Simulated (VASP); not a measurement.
# NaBeH3 (Pm-3m) in VASP: a series of runs

NaBeH3 is run at these levels: r2SCAN+D4; tasks: single point.

Everything below comes from runs of VASP 6.6.1. Logs are shortened: lines on timing, memory, paths and dates and some standing lists are left out, and cuts for length are marked.

## Step 1: The cell of the first run

The structure is cubic, space group Pm-3m (No. 221). Conventional cell: a = 3.343 Å, b = 3.343 Å, c = 3.343 Å, α = 90.00°, β = 90.00°, γ = 90.00°. Within 3.1 Å of Na (site symmetry m-3m) lie 12 H at 2.36 Å and 8 Be at 2.90 Å. Be (site symmetry m-3m) has 6 H at 1.67 Å within 2.2 Å. H (site symmetry 4/mmm) has 2 Be at 1.67 Å within 2.2 Å.

## Step 2: Single point, r2SCAN+D4

The input, POSCAR:

```
NaBeH3
1.0
    3.3428920000      0.0000000000      0.0000000000
    0.0000000000      3.3428920000      0.0000000000
    0.0000000000      0.0000000000      3.3428920000
Na Be H
1 1 3
Direct
    0.5000000000      0.5000000000      0.5000000000
    0.0000000000      0.0000000000      0.0000000000
    0.5000000000      0.0000000000      0.0000000000
    0.0000000000      0.5000000000      0.0000000000
    0.0000000000      0.0000000000      0.5000000000
```

The input, INCAR.step1:

```
SYSTEM = NaBeH3
PREC = Accurate
ENCUT = 660
ISMEAR = 0
SIGMA = 0.01
LREAL = .False.
LASPH = .True.
NELM = 120
NBANDS = 14
GGA = PE
ALGO = Normal
EDIFF = 1E-5
LWAVE = .True.
LCHARG = .False.
GGA_COMPAT = .False.
```

The input, INCAR.step2:

```
SYSTEM = NaBeH3
PREC = Accurate
ENCUT = 660
EDIFF = 1E-6
ISMEAR = 0
SIGMA = 0.01
LREAL = .False.
LASPH = .True.
NELM = 120
ALGO = Normal
ISIF = 2
LWAVE = .False.
LCHARG = .False.
METAGGA = R2SCAN
LMIXTAU = .True.
IVDW = 13
VDW_S6 = 1.0
VDW_S8 = 0.6018749
VDW_A1 = 0.51559235
VDW_A2 = 5.77342911
NBANDS = 14
ISTART = 1
GGA_COMPAT = .False.
```

The input, KPOINTS:

```
regular mesh
0
Gamma
  6 6 6
  0 0 0
```

Potentials or basis: VASP PAW PBE potentials, release 64 (Na_pv, Be, H).

Command:

```
> cat potpaw_PBE.64/Na_pv/POTCAR potpaw_PBE.64/Be/POTCAR potpaw_PBE.64/H/POTCAR > POTCAR
> cp INCAR.step1 INCAR
> mpirun -np 1 vasp_std > vasp.out
> cp INCAR.step2 INCAR
> mpirun -np 1 vasp_std > vasp.out
```

OUTCAR:

```text
SYSTEM = NaBeH3
   PREC = Accurate
   ENCUT = 660
   EDIFF = 1E-6
   ISMEAR = 0
   LREAL = .False.
   LASPH = .True.
   NELM = 120
   ISIF = 2
   METAGGA = R2SCAN
   IVDW = 13
   ISTART = 1

 ion  position               nearest neighbor table
   1  0.500  0.500  0.500-
   2  0.000  0.000  0.000-
   3  0.500  0.000  0.000-
   4  0.000  0.500  0.000-
   5  0.000  0.000  0.500-

  LATTYP: Found a simple cubic cell.
 ALAT       =     3.3428920000

  Lattice vectors:

 A1 = (   3.3428920000,   0.0000000000,   0.0000000000)
 A2 = (   0.0000000000,   3.3428920000,   0.0000000000)
 A3 = (   0.0000000000,   0.0000000000,   3.3428920000)

Analysis of symmetry for initial positions (statically):
=====================================================================
 Subroutine PRICEL returns:
 Original cell was already a primitive cell.

 Routine SETGRP: Setting up the symmetry group for a
 simple cubic supercell.

 Subroutine GETGRP returns: Found 48 space group operations
 (whereof 48 operations were pure point group operations)
 out of a pool of 48 trial point group operations.

The static configuration has the point symmetry O_h .

Analysis of symmetry for dynamics (positions and initial velocities):
=====================================================================
 Subroutine PRICEL returns:
 Original cell was already a primitive cell.

 Routine SETGRP: Setting up the symmetry group for a
 simple cubic supercell.

 Subroutine GETGRP returns: Found 48 space group operations
 (whereof 48 operations were pure point group operations)
 out of a pool of 48 trial point group operations.

The dynamic configuration has the point symmetry O_h .

 Subroutine INISYM returns: Found 48 space group operations
 (whereof 48 operations are pure point group operations),
 and found     1 'primitive' translations

----------------------------------------------------------------------------------------

                                     Primitive cell

  volume of cell :      37.3566

  direct lattice vectors                    reciprocal lattice vectors
     3.342892000  0.000000000  0.000000000     0.299142180  0.000000000  0.000000000
     0.000000000  3.342892000  0.000000000     0.000000000  0.299142180  0.000000000
     0.000000000  0.000000000  3.342892000     0.000000000  0.000000000  0.299142180

  length of vectors
     3.342892000  3.342892000  3.342892000     0.299142180  0.299142180  0.299142180

  position of ions in fractional coordinates (direct lattice)
     0.500000000  0.500000000  0.500000000
     0.000000000  0.000000000  0.000000000
     0.500000000  0.000000000  0.000000000
[... 94 lines left out ...]
   IALGO  =     38    algorithm
   IMIX   =      4    mixing-type and parameters
     AMIX     =   0.40;   BMIX     =  1.00
     AMIX_MAG =   1.60;   BMIX_MAG =  1.00
  volume/ion in A,a.u.               =       7.47        50.42
  Fermi-wavevector in a.u.,A,eV,Ry     =   1.121191  2.118744 17.103463  1.257069
  Thomas-Fermi vector in A             =   2.257843
   LORBIT       =      0    0 simple, 1 ext, 2 COOP (PROOUT), +10 PAW based schemes
   METAGGA = R2SCAN    functional components
   LHFCALC =     F    Hartree Fock is set to
   AEXX    =    0.0000 exact exchange contribution
   IVDW    =    13    specifies the selected vdW correction
   LEPSILON=     F    determine dielectric tensor
   LRPA    =     F    only Hartree local field effects (RPA)
 non-spin polarized calculation
 Gauss-broadening in eV      SIGMA  =   0.01
  energy-cutoff  :      660.00
  volume of cell :       37.36
 maximum number of plane-waves:      1472
   NGX = 15   NGY = 15   NGZ = 15

 number of electron      11.9999995 magnetization

 Free energy of the ion-electron system (eV)
  ---------------------------------------------------
  ext. energy  EPLUGINS =         0.00000000
  ---------------------------------------------------
  free energy    TOTEN  =       -18.88815735 eV

  energy without entropy =      -18.88815735  energy(sigma->0) =      -18.88815735

 E-fermi :   2.4428     XC(G=0):  -9.8304

 val. band max:        2.3848109913   @ k =   0.5000   0.0000   0.0000
 cond. band min:       3.6031953714   @ k =   0.5000   0.5000   0.5000
 fundamental gap:      1.2183843801
 Fermi energy:         2.4428287277

 k-point     1 :       0.0000    0.0000    0.0000
  band No.  band energies     occupation
      1     -22.3121      2.00000
      2     -22.3121      2.00000
      3     -22.3121      2.00000
      4      -7.5817      2.00000
      5       1.7112      2.00000
      6       1.7112      2.00000
      7       6.1591      0.00000
      8       6.1591      0.00000
      9       6.1591      0.00000
     10      13.4285      0.00000
     11      18.2437      0.00000
     12      18.2437      0.00000
     13      20.0035      0.00000
     14      20.0035      0.00000
[... 309 lines left out ...]
      1     -22.3569      2.00000
      2     -22.3569      2.00000
      3     -22.3569      2.00000
      4      -2.2339      2.00000
      5      -2.2339      2.00000
      6      -2.2339      2.00000
      7       3.6032      0.00000
      8       7.3390      0.00000
      9       7.3390      0.00000
     10       7.3390      0.00000
     11      13.9047      0.00000
     12      20.2300      0.00000
     13      20.2300      0.00000
     14      20.2300      0.00000

------------------------ aborting loop because EDIFF is reached ----------------------------------------

  DFT-D4 for vdW energy calculation

  Edisp (eV):   -0.17665

  FORCE on cell =-STRESS in cart. coord.  units (eV):
  Direction    XX          YY          ZZ          XY          YZ          ZX
  --------------------------------------------------------------------------------------
  -------------------------------------------------------------------------------------
  Total      -0.35851    -0.35851    -0.35851     0.00000     0.00000    -0.00000
  in kB     -15.37606   -15.37606   -15.37606     0.00000     0.00000    -0.00000
  external pressure =      -15.38 kB  Pullay stress =        0.00 kB

 VOLUME and BASIS-vectors are now :
 -----------------------------------------------------------------------------
  energy-cutoff  :      660.00
  volume of cell :       37.36
      direct lattice vectors                 reciprocal lattice vectors
     3.342892000  0.000000000  0.000000000     0.299142180  0.000000000  0.000000000
     0.000000000  3.342892000  0.000000000     0.000000000  0.299142180  0.000000000
     0.000000000  0.000000000  3.342892000     0.000000000  0.000000000  0.299142180

 POSITION                                       TOTAL-FORCE (eV/Angst)
 -----------------------------------------------------------------------------------
      1.67145      1.67145      1.67145         0.000000      0.000000      0.000000
      0.00000      0.00000      0.00000         0.000000      0.000000      0.000000
      1.67145      0.00000      0.00000         0.000000      0.000000      0.000000
      0.00000      1.67145      0.00000         0.000000      0.000000      0.000000
      0.00000      0.00000      1.67145         0.000000      0.000000      0.000000
 -----------------------------------------------------------------------------------
    total drift:                                0.000000      0.000000      0.000000

  FREE ENERGIE OF THE ION-ELECTRON SYSTEM (eV)
  ---------------------------------------------------
  free  energy   TOTEN  =       -19.0648040804 eV

  energy  without entropy=      -19.0648040804  energy(sigma->0) =      -19.06480408
```

OSZICAR.step1:

```text
N       E                     dE             d eps       ncg     rms          rms(c)
DAV:   1     0.613339581362E+02    0.61334E+02   -0.70735E+03   566   0.105E+03
DAV:   2    -0.127080401723E+02   -0.74042E+02   -0.70008E+02   584   0.281E+02
DAV:   3    -0.162042830236E+02   -0.34962E+01   -0.34808E+01   746   0.526E+01
DAV:   4    -0.162380869568E+02   -0.33804E-01   -0.33798E-01   614   0.540E+00
DAV:   5    -0.162383433839E+02   -0.25643E-03   -0.25642E-03   716   0.505E-01    0.469E+00
DAV:   6    -0.157280749552E+02    0.51027E+00   -0.16047E-01   794   0.428E+00    0.254E+00
DAV:   7    -0.154926290701E+02    0.23545E+00   -0.30750E-01   802   0.452E+00    0.387E-01
DAV:   8    -0.154924265319E+02    0.20254E-03   -0.13095E-02   680   0.135E+00    0.836E-02
DAV:   9    -0.154922444302E+02    0.18210E-03   -0.84081E-04   736   0.455E-01    0.392E-02
DAV:  10    -0.154922497350E+02   -0.53048E-05   -0.51977E-05   704   0.621E-02
   1 F= -.15492250E+02 E0= -.15492250E+02  d E =-.141603E-44
```

Wall time 24 s (1 thread of Intel Xeon 6975P-C (Granite Rapids), shared host); peak memory 0.16 GiB.

Results:

```yaml
Free_energy: -19.0648 eV
Pressure: -1.5 GPa
Band_gap_on_the_k_mesh: 1.22 eV (least direct gap 4.45 eV)
Dispersion_energy_per_atom: -0.035 eV
```

Caveat: the PAW data sets were made with another functional, which shifts forces and pressure a little. A k mesh can miss the band edges.

## Step 3: Single point, r2SCAN+D4

POSCAR is that of step 2.

The input, INCAR.step1:

```
PREC = Accurate
ENCUT = 660
ISMEAR = 0
SIGMA = 0.01
LREAL = False
LASPH = True
NELM = 120
NBANDS = 14
GGA = PE
ALGO = Normal
EDIFF = 1E-5
LWAVE = True
LCHARG = False
GGA_COMPAT = False
```

The input, INCAR.step2:

```
PREC = Accurate
ENCUT = 660
EDIFF = 1E-6
ISMEAR = 0
SIGMA = 0.01
LREAL = False
LASPH = True
NELM = 120
ALGO = Normal
ISIF = 2
LWAVE = False
LCHARG = False
METAGGA = R2SCAN
LMIXTAU = True
IVDW = 13
VDW_S6 = 1.0
VDW_S8 = 0.6018749
VDW_A1 = 0.51559235
VDW_A2 = 5.77342911
NBANDS = 14
ISTART = 1
GGA_COMPAT = False
```

The input, KPOINTS:

```
Automatic mesh
0
Gamma
  6 6 6
```

Potentials or basis: VASP PAW PBE potentials, release 64 (Na_pv, Be, H).

Command:

```
> cat potpaw_PBE.64/Na_pv/POTCAR potpaw_PBE.64/Be/POTCAR potpaw_PBE.64/H/POTCAR > POTCAR
> cp INCAR.step1 INCAR
> mpirun -np 1 vasp_std > vasp.out
> cp INCAR.step2 INCAR
> mpirun -np 1 vasp_std > vasp.out
```

It took 26 s on 1 thread of Intel Xeon 6975P-C (Granite Rapids), shared host; peak memory 0.16 GiB.

Results (log left out):

* Free energy: -19.0648 eV
* Pressure: -1.5 GPa
* Band gap on the k mesh: 1.22 eV (least direct gap 4.45 eV)
* Dispersion energy per atom: -0.035 eV

Levels at points of the mesh, in eV from the valence-band top:
| k point | band 3 | band 4 | band 5 | band 6 | band 7 | band 8 | band 9 | band 10 |
| --- | --- | --- | --- | --- | --- | --- | --- | --- |
| (0.00, 0.00, 0.00) | -24.70 | -9.97 | -0.67 | -0.67 | 3.77 | 3.77 | 3.77 | 11.04 |
| (0.50, 0.00, 0.00) | -24.69 | -7.72 | -6.21 | 0.00 | 4.80 | 4.80 | 9.20 | 10.35 |
| (0.50, 0.50, 0.00) | -24.68 | -5.32 | -5.20 | -5.20 | 3.38 | 6.16 | 8.13 | 11.03 |
| (0.50, 0.50, 0.50) | -24.74 | -4.62 | -4.62 | -4.62 | 1.22 | 4.95 | 4.95 | 4.95 |

Caveat: the PAW data sets were made with another functional, which shifts forces and pressure a little. A k mesh can miss the band edges.
